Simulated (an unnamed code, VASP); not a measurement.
# ZrO2: VASP beside the unnamed code, part 2 of 3

One calculation is typed for both programs; each brings its own data sets. How far apart do they land? Of the first pair: The structure shown is the end of the unnamed-code relaxation below.

VASP 6.6.1 and the unnamed code.

So far: Set-up; the unnamed code: relaxation, PBEsol.

### Step 3. VASP: single point, PBEsol, pair 1

Level of this step: PBEsol; plane waves and PAW (Zr_sv, O) (VASP).

The same cell, functional, mesh and smearing now go to VASP, with its own data sets.

Lines of VASP's logs that name or quote its potential files are left out.

Input file INCAR:

```
SYSTEM = ZrO2
PREC = Accurate
ENCUT = 600
EDIFF = 1E-06
NELM = 120
ISMEAR = -1
SIGMA = 0.02
LREAL = .FALSE.
ALGO = Normal
GGA = PS
NBANDS = 60
LASPH = .TRUE.
LORBIT = 11
LWAVE = .FALSE.
LCHARG = .FALSE.
ISIF = 2
GGA_COMPAT = .FALSE.
EFERMI = MIDGAP
KPAR = 2
```

Input file POSCAR:

```
ZrO2
1.0
    5.2952266309      0.0000000000      0.0000000000
    0.0000000000      5.0800632840      0.0000000000
    0.0000000000      0.0000000000      5.1061928333
Zr O
4 8
Direct
    0.9690851680      0.7338656649      0.7503578664
    0.0309148320      0.2661343351      0.2503578664
    0.4690851680      0.2661343351      0.7503578664
    0.5309148320      0.7338656649      0.2503578664
    0.6357845432      0.9343895147      0.8955474062
    0.3642154568      0.0656104853      0.3955474062
    0.1357845432      0.0656104853      0.8955474062
    0.8642154568      0.9343895147      0.3955474062
    0.7726211265      0.4651770608      0.9980947275
    0.2273788735      0.5348229392      0.4980947275
    0.2726211265      0.5348229392      0.9980947275
    0.7273788735      0.4651770608      0.4980947275
```

Input file KPOINTS:

```
Automatic mesh
0
Gamma
5 6 6
0 0 0
```

Potentials, in the order of the species: Zr_sv and O (PBE family, release 64).

Run with:

```bash
> mpirun -np 2 vasp_std
```

Numbers of over 12 decimals in the logs are rounded to 6 here.

What it wrote:

```text
[banner, memory and clock lines left out]
running    2 mpi-ranks, on    1 nodes
 distrk:  each k-point on    1 cores,    2 groups
 distr:  one band on    1 cores,    1 groups

 POSCAR found type information on POSCAR ZrO
 POSCAR found :  2 types and      12 ions
|                                                                             |
|               ----> ADVICE to this user running VASP <----                  |
|                                                                             |
|     You enforced a specific xc type in the INCAR file but a different       |
|     [... a line on the potential file left out ...]
|     I HOPE YOU KNOW WHAT YOU ARE DOING!                                     |
|                                                                             |

 LDA part: xc-table for (Slater+PW92), standard interpolation
 POSCAR, INCAR and KPOINTS ok, starting setup
 FFT: planning ... GRIDC
 FFT: planning ... GRID_SOFT
 FFT: planning ... GRID
 WAVECAR not read
 entering main loop
       N       E                     dE             d eps       ncg     rms          rms(c)
DAV:   1     0.101073312787E+04    0.10107E+04   -0.58281E+04  5760   0.182E+03
DAV:   2    -0.529333832523E+02   -0.10637E+04   -0.10229E+04  6864   0.487E+02
DAV:   3    -0.136324663173E+03   -0.83391E+02   -0.82888E+02  7736   0.130E+02
DAV:   4    -0.142033414522E+03   -0.57088E+01   -0.57032E+01  9152   0.272E+01
DAV:   5    -0.142300333222E+03   -0.26692E+00   -0.26689E+00  7424   0.447E+00    0.517E+01
DAV:   6    -0.120198404216E+03    0.22102E+02   -0.11413E+02  7296   0.479E+01    0.222E+01
DAV:   7    -0.120146351847E+03    0.52052E-01   -0.85415E+00  7936   0.118E+01    0.128E+01
DAV:   8    -0.120051870941E+03    0.94481E-01   -0.90117E-01  6752   0.464E+00    0.113E+00
DAV:   9    -0.120046074882E+03    0.57961E-02   -0.15721E-01  7264   0.153E+00    0.829E-01
DAV:  10    -0.120046471817E+03   -0.39694E-03   -0.28076E-02  7132   0.923E-01    0.377E-01
DAV:  11    -0.120046777241E+03   -0.30542E-03   -0.23346E-03  6968   0.250E-01    0.531E-02
DAV:  12    -0.120046791893E+03   -0.14652E-04   -0.51468E-04  6708   0.106E-01    0.802E-02
DAV:  13    -0.120046767843E+03    0.24050E-04   -0.26049E-04  6536   0.782E-02    0.288E-02
DAV:  14    -0.120046764903E+03    0.29396E-05   -0.29003E-05  7100   0.261E-02    0.513E-03
DAV:  15    -0.120046765539E+03   -0.63603E-06   -0.16638E-06  4312   0.686E-03
   1 F= -.12004677E+03 E0= -.12004677E+03  d E =0.000000E+00
```

From OUTCAR (step 3):

```text
ion  position               nearest neighbor table
   1  0.969  0.734  0.750-   7 2.04   9 2.13  10 2.13   8 2.15   5 2.17  12 2.27  11 2.28   4 3.45
                             4 3.45   2 3.50   2 3.50   3 3.56   3 3.56   2 3.73   2 3.73   3 3.78
   2  0.031  0.266  0.250-   8 2.04  10 2.13   9 2.13   7 2.15   6 2.17  11 2.27  12 2.28   3 3.45
                             3 3.45   1 3.50   1 3.50   4 3.56   4 3.56   1 3.73   1 3.73   4 3.78
   3  0.469  0.266  0.750-   5 2.04  11 2.13  12 2.13   6 2.15   7 2.17  10 2.27   9 2.28   2 3.45
                             2 3.45   4 3.50   4 3.50   1 3.56   1 3.56   4 3.73   4 3.73   1 3.78
   4  0.531  0.734  0.250-   6 2.04  12 2.13  11 2.13   5 2.15   8 2.17   9 2.27  10 2.28   1 3.45
                             1 3.45   3 3.50   3 3.50   2 3.56   2 3.56   3 3.73   3 3.73   2 3.78
   5  0.636  0.934  0.896-   3 2.04   4 2.15   1 2.17
   6  0.364  0.066  0.396-   4 2.04   3 2.15   2 2.17
   7  0.136  0.066  0.896-   1 2.04   2 2.15   3 2.17
   8  0.864  0.934  0.396-   2 2.04   1 2.15   4 2.17
   9  0.773  0.465  0.998-   1 2.13   2 2.13   4 2.27   3 2.28
  10  0.227  0.535  0.498-   2 2.13   1 2.13   3 2.27   4 2.28
  11  0.273  0.535  0.998-   3 2.13   4 2.13   2 2.27   1 2.28
  12  0.727  0.465  0.498-   4 2.13   3 2.13   1 2.27   2 2.28

  LATTYP: Found a simple orthorhombic cell.
 ALAT       =     5.0800632840
 B/A-ratio  =     1.0051435480
 C/A-ratio  =     1.0423544619

 Subroutine GETGRP returns: Found  4 space group operations
 (whereof  1 operations were pure point group operations)

The static configuration has the point symmetry C_1 .
 The point group associated with its full space group is C_2v.

 Found     48 irreducible k-points:

   k-points           NKPTS =     48   k-points in BZ     NKDIM =     48   number of bands    NBANDS=     60

   dimension x,y,z NGX =    42 NGY =   42 NGZ =   42
   dimension x,y,z NGXF=    84 NGYF=   84 NGZF=   84

   ENCUT  =  600.0 eV  44.10 Ry    6.64 a.u.  10.58 10.15 10.20*2*pi/ulx,y,z

   NELECT =      96.0000    total number of electrons

 k-points in reciprocal lattice and weights: Automatic mesh
   0.00000000  0.00000000  0.00000000       0.006
   0.20000000  0.00000000  0.00000000       0.011
   0.40000000  0.00000000  0.00000000       0.011
   0.00000000  0.16666667  0.00000000       0.011
   0.20000000  0.16666667  0.00000000       0.022
   0.40000000  0.16666667  0.00000000       0.022
   0.00000000  0.33333333  0.00000000       0.011
   0.20000000  0.33333333  0.00000000       0.022
   0.40000000  0.33333333  0.00000000       0.022
[...]
0.20000000  0.50000000  0.50000000       0.011
   0.40000000  0.50000000  0.50000000       0.011

 average (electrostatic) potential at core
       1 -76.0785       2 -76.0785       3 -76.0785       4 -76.0785       5 -67.0668
       6 -67.0668       7 -67.0668       8 -67.0668       9 -67.4562      10 -67.4562
      11 -67.4562      12 -67.4562

 E-fermi :   8.0669

 k-point     1 :       0.0000    0.0000    0.0000
  band No.  band energies     occupation
    ...
     44       5.2196      2.00000
     45       5.3631      2.00000
     46       5.8851      2.00000
     47       6.0309      2.00000
     48       6.1492      2.00000
     49      10.4823      0.00000
     50      10.4965      0.00000
     51      10.7455      0.00000
     52      11.0056      0.00000
     53      11.0177      0.00000
    ...

 k-point     2 :       0.2000    0.0000    0.0000
  band No.  band energies     occupation
    ...
     44       5.2440      2.00000
     45       5.4730      2.00000
     46       5.6949      2.00000
     47       5.8406      2.00000
     48       5.9578      2.00000
     49      10.5323      0.00000
     50      10.5408      0.00000
     51      10.8324      0.00000
     52      10.9886      0.00000
     53      11.1077      0.00000
    ...

 k-point     3 :       0.4000    0.0000    0.0000
  band No.  band energies     occupation
    ...
     44       5.3656      2.00000
     45       5.4017      2.00000
     46       5.6042      2.00000
     47       5.7092      2.00000
     48       5.7606      2.00000
     49      10.6115      0.00000
     50      10.6254      0.00000
     51      10.9693      0.00000
     52      11.0628      0.00000
     53      11.0796      0.00000
    ...

  Total       -3.2519759     -3.1330653     -3.2295823      0.0000000      0.0000000      0.0000000
  in kB      -37.9321114    -36.5450989    -37.6709054      0.0000000      0.0000000      0.0000000
  external PRESSURE =     -37.3827052 kB  Pullay stress =       0.0000000 kB

  energy-cutoff  :      600.00
  volume of cell :      137.36
      direct lattice vectors                 reciprocal lattice vectors
     5.295226631  0.000000000  0.000000000     0.188849330  0.000000000  0.000000000
     0.000000000  5.080063284  0.000000000     0.000000000  0.196847941  0.000000000
     0.000000000  0.000000000  5.106192833     0.000000000  0.000000000  0.195840626

 POSITION                                       TOTAL-FORCE (eV/Angst)
 -----------------------------------------------------------------------------------
      5.13153      3.72808      3.83147         0.004317     -0.013292     -0.003202
      0.16370      1.35198      1.27838        -0.004317      0.013292     -0.003202
      2.48391      1.35198      3.83147         0.004317      0.013292     -0.003202
      2.81131      3.72808      1.27838        -0.004317     -0.013292     -0.003202
      3.36662      4.74676      4.57284         0.009145     -0.017110      0.003934
      1.92860      0.33331      2.01974        -0.009145      0.017110      0.003934
      0.71901      0.33331      4.57284         0.009145      0.017110      0.003934
      4.57622      4.74676      2.01974        -0.009145     -0.017110      0.003934
      4.09120      2.36313      5.09646        -0.015509     -0.008128     -0.000733
      1.20402      2.71693      2.54337         0.015509      0.008128     -0.000733
      1.44359      2.71693      5.09646        -0.015509      0.008128     -0.000733
      3.85164      2.36313      2.54337         0.015509     -0.008128     -0.000733
 -----------------------------------------------------------------------------------
    total drift:                                0.000000      0.000000     -0.001105

  FREE ENERGIE OF THE ION-ELECTRON SYSTEM (eV)
  ---------------------------------------------------
  free  energy   TOTEN  =      -120.0467655393 eV

  energy  without entropy=     -120.0467655393  energy(sigma->0) =     -120.04676554

 total charge
# of ion       s       p       d       tot
------------------------------------------
    1        2.182   6.054   1.390   9.625
    2        2.182   6.054   1.390   9.625
    3        2.182   6.054   1.390   9.625
    4        2.182   6.054   1.390   9.625
    5        1.557   3.503   0.000   5.060
    6        1.557   3.503   0.000   5.060
    7        1.557   3.503   0.000   5.060
    8        1.557   3.503   0.000   5.060
    9        1.554   3.515   0.000   5.068
   10        1.554   3.515   0.000   5.068
   11        1.554   3.515   0.000   5.068
   12        1.554   3.515   0.000   5.068
--------------------------------------------------
tot         21.167  52.287   5.558  79.013

[... 3 further parts left out ...]
```

The gap is read on the k-mesh alone, so it is an upper bound where the band edges lie off the mesh. The PAW data sets were made with PBE, which is usual practice but a small mismatch for other functionals.

### Step 4. Differences

Known differences besides the potentials themselves: the unnamed code makes its cores anew for this functional, VASP keeps those of its PBE data sets; the unnamed code's pressure holds a Pulay correction, VASP's none. Total energies have different zeros and are not compared.

Compared:

| quantity | unnamed code | VASP | difference |
| --- | --- | --- | --- |
| pressure (GPa) | -4.00 | -3.74 | -0.26 |
| gap on the k mesh (eV) | 3.846 | 3.835 | +0.010 |

The largest component of a force difference here is 18 meV/Å. A gap on the mesh is an upper bound, since the band edges may lie between its points.

### Step 5. The unnamed code: relaxation, PBEsol

This run makes the geometry at which the two programs are then compared. The cell compared in this pair holds 122.89 Å³, against 137.36 Å³ for the pair before.

The structure compared here is the end of the unnamed-code relaxation.

Input file input.yaml:

```yaml
crystal:
  lattice:
    - [5.2566994647, 0.0, 0.0]
    - [0.0, 5.0502205728, 0.0]
    - [0.0, 0.0, 5.0705104381]
  atoms:
    - { symbol: Zr, position: [0.968723639, 0.7328301509, 0.7526781288] }
    - { symbol: Zr, position: [0.031276361, 0.2671698491, 0.2526781288] }
    - { symbol: Zr, position: [0.468723639, 0.2671698491, 0.7526781288] }
    - { symbol: Zr, position: [0.531276361, 0.7328301509, 0.2526781288] }
    - { symbol: O, position: [0.6328833279, 0.9300573024, 0.8914034686] }
    - { symbol: O, position: [0.3671166721, 0.0699426976, 0.3914034686] }
    - { symbol: O, position: [0.1328833279, 0.0699426976, 0.8914034686] }
    - { symbol: O, position: [0.8671166721, 0.9300573024, 0.3914034686] }
    - { symbol: O, position: [0.7681275347, 0.4618930862, -8.15973e-05] }
    - { symbol: O, position: [0.2318724653, 0.5381069138, 0.4999184027] }
    - { symbol: O, position: [0.2681275347, 0.5381069138, -8.15973e-05] }
    - { symbol: O, position: [0.7318724653, 0.4618930862, 0.4999184027] }
kpoints:
  mp_grid: { grid: [5, 6, 6] }
scf:
  occupations: { method: fermi_dirac, width: 0.02 }
hamiltonian:
  xc: pbesol
  pseudopotentials: { kind: paw, paw: { folder: soft_1 }, xc_functional: pbe }
basis:
  ecutwfc: 600
output:
  forces: true
  stress: true
  write_density: true
  write_potential: true
  elf: true
  volumetric_format: npy
relax:
  f_tol: 0.005
  max_steps: 70
  cell: { stress_tol: 0.02, p_target: 20 }
```

Run with:

```bash
> dft run input.yaml --threads 4 --pin off --max-ram 10240MiB --backend cpu --events-out ev --progress --plain --runs-dir out
```

What it wrote:

```text
[...]
Crystal: 12 atoms, lattice volume = 134.609 Å³
Basis set: ecut = 600 eV, 4505 PW (Γ), exchange–correlation on 90×90×90 points (8 copies of the dense FFT grid, shifted against one another)
Bands: 60, of which v1, the nominal top of the filled ones, is band 48 counted from 1 (47 counted from 0)
Symmetry: 4 space group operations
[...]
k-points: 48 of 180 (time reversal used)
[...]
- { symbol: O, position: [0.608971, 0.902680, 0.857737] }
    - { symbol: O, position: [0.391029, 0.097320, 0.357737] }
    - { symbol: O, position: [0.108971, 0.097320, 0.857737] }
    - { symbol: O, position: [0.891029, 0.902680, 0.357737] }
    - { symbol: O, position: [0.754562, 0.449852, 0.018035] }
    - { symbol: O, position: [0.245438, 0.550148, 0.518035] }
    - { symbol: O, position: [0.254562, 0.550148, 0.018035] }
    - { symbol: O, position: [0.745438, 0.449852, 0.518035] }
[key lines of the parts left out:]
SCF converged after 6 iterations
Free energy (F): -21022.310071 eV
Fermi energy:    14.571930 eV
P = ⅓ Tr σ = 19.9990 GPa (199.990 kbar)
```

Together with a second run for the bands (not shown), it took 2.5 min on 4 threads of Arm Neoverse V2, shared host.

### Step 6. VASP: single point, PBEsol, pair 2

The same cell, functional, mesh and smearing now go to VASP, with its own data sets.

INCAR is that of step 3.

Input file POSCAR:

```
ZrO2
1.0
    5.1570299009      0.0000000000      0.0000000000
    0.0000000000      4.9159492957      0.0000000000
    0.0000000000      0.0000000000      4.8475058571
Zr O
4 8
Direct
    0.9671033801      0.7301645669      0.7682277386
    0.0328966199      0.2698354331      0.2682277386
    0.4671033801      0.2698354331      0.7682277386
    0.5328966199      0.7301645669      0.2682277386
    0.6089708654      0.9026798480      0.8577370631
    0.3910291346      0.0973201520      0.3577370631
    0.1089708654      0.0973201520      0.8577370631
    0.8910291346      0.9026798480      0.3577370631
    0.7545620989      0.4498521539      0.0180351984
    0.2454379011      0.5501478461      0.5180351984
    0.2545620989      0.5501478461      0.0180351984
    0.7454379011      0.4498521539      0.5180351984
```

KPOINTS is that of step 3.

Run with:

```bash
> mpirun -np 2 vasp_std
```

What it wrote:

```text
[banner, memory and clock lines left out]
running    2 mpi-ranks, on    1 nodes
[...]
[... a notice as in an earlier step ...]

 LDA part: xc-table for (Slater+PW92), standard interpolation
 POSCAR, INCAR and KPOINTS ok, starting setup
[...]
entering main loop
       N       E                     dE             d eps       ncg     rms          rms(c)
DAV:   1     0.102903785904E+04    0.10290E+04   -0.59117E+04  5760   0.185E+03
DAV:   2    -0.523749255649E+02   -0.10814E+04   -0.10382E+04  6868   0.498E+02
DAV:   3    -0.134581366241E+03   -0.82206E+02   -0.81715E+02  7772   0.131E+02
DAV:   4    -0.140305539163E+03   -0.57242E+01   -0.57184E+01  8928   0.271E+01
[...]
DAV:  13    -0.119297222051E+03    0.13290E-04   -0.15618E-04  6448   0.629E-02    0.282E-02
DAV:  14    -0.119297219316E+03    0.27346E-05   -0.17159E-05  6496   0.215E-02    0.335E-03
DAV:  15    -0.119297219654E+03   -0.33744E-06   -0.13021E-06  3744   0.660E-03
   1 F= -.11929722E+03 E0= -.11929722E+03  d E =0.000000E+00
```

OUTCAR, selected parts (step 6):

```text
  Total       15.7404766     15.8243710     15.5512811      0.0000000      0.0000000      0.0000000
  in kB      205.2121518    206.3059017    202.7455671      0.0000000      0.0000000      0.0000000
  external PRESSURE =     204.7545402 kB  Pullay stress =       0.0000000 kB

 POSITION                                       TOTAL-FORCE (eV/Angst)
 -----------------------------------------------------------------------------------
      4.98738      3.58945      3.72399        -0.004457     -0.019558     -0.003692
      0.16965      1.32650      1.30024         0.004457      0.019558     -0.003692
      2.40887      1.32650      3.72399        -0.004457      0.019558     -0.003692
      2.74816      3.58945      1.30024         0.004457     -0.019558     -0.003692
      3.14048      4.43753      4.15789        -0.001077     -0.031449      0.006359
      2.01655      0.47842      1.73413         0.001077      0.031449      0.006359
      0.56197      0.47842      4.15789        -0.001077      0.031449      0.006359
      4.59506      4.43753      1.73413         0.001077     -0.031449      0.006359
      3.89130      2.21145      0.08743        -0.006746     -0.005553     -0.002667
      1.26573      2.70450      2.51118         0.006746      0.005553     -0.002667
      1.31278      2.70450      0.08743        -0.006746      0.005553     -0.002667
      3.84425      2.21145      2.51118         0.006746     -0.005553     -0.002667
 -----------------------------------------------------------------------------------
    total drift:                               -0.000000      0.000000     -0.000014

  FREE ENERGIE OF THE ION-ELECTRON SYSTEM (eV)
  ---------------------------------------------------
  free  energy   TOTEN  =      -119.2972196536 eV

  energy  without entropy=     -119.2972196536  energy(sigma->0) =     -119.29721965

[... 1 part as in an earlier step ...]

[... 2 further parts left out ...]
[key lines of the parts left out:]
E-fermi :   9.3248
```

The run ends at a pressure of 20.48 GPa, with forces up to 0.032 eV/Å.

### Step 7. Side by side

Both answers:

| quantity | unnamed code | VASP | difference |
| --- | --- | --- | --- |
| pressure (GPa) | 20.00 | 20.48 | -0.48 |
| gap on the k mesh (eV) | 4.009 | 3.995 | +0.014 |

The largest component of a force difference here is 31 meV/Å. A gap on the mesh is an upper bound, since the band edges may lie between its points.

(Continued in part 3 of 3.)

[Lines on the potential files, build, host, timing and source positions are cut from VASP's logs without a mark.]

[Logs are printed without paths, hosts, clocks, repeated set-up lines and the standing remarks that a program may print on its own settings, such as how far it seeks lower states.]

[Hosts, paths, dates, database ids (printed as entryN), source tags and the programs' standing remarks are cut or masked in the printed files.]

[VASP runs that did not converge can be left out without a line of their own.]
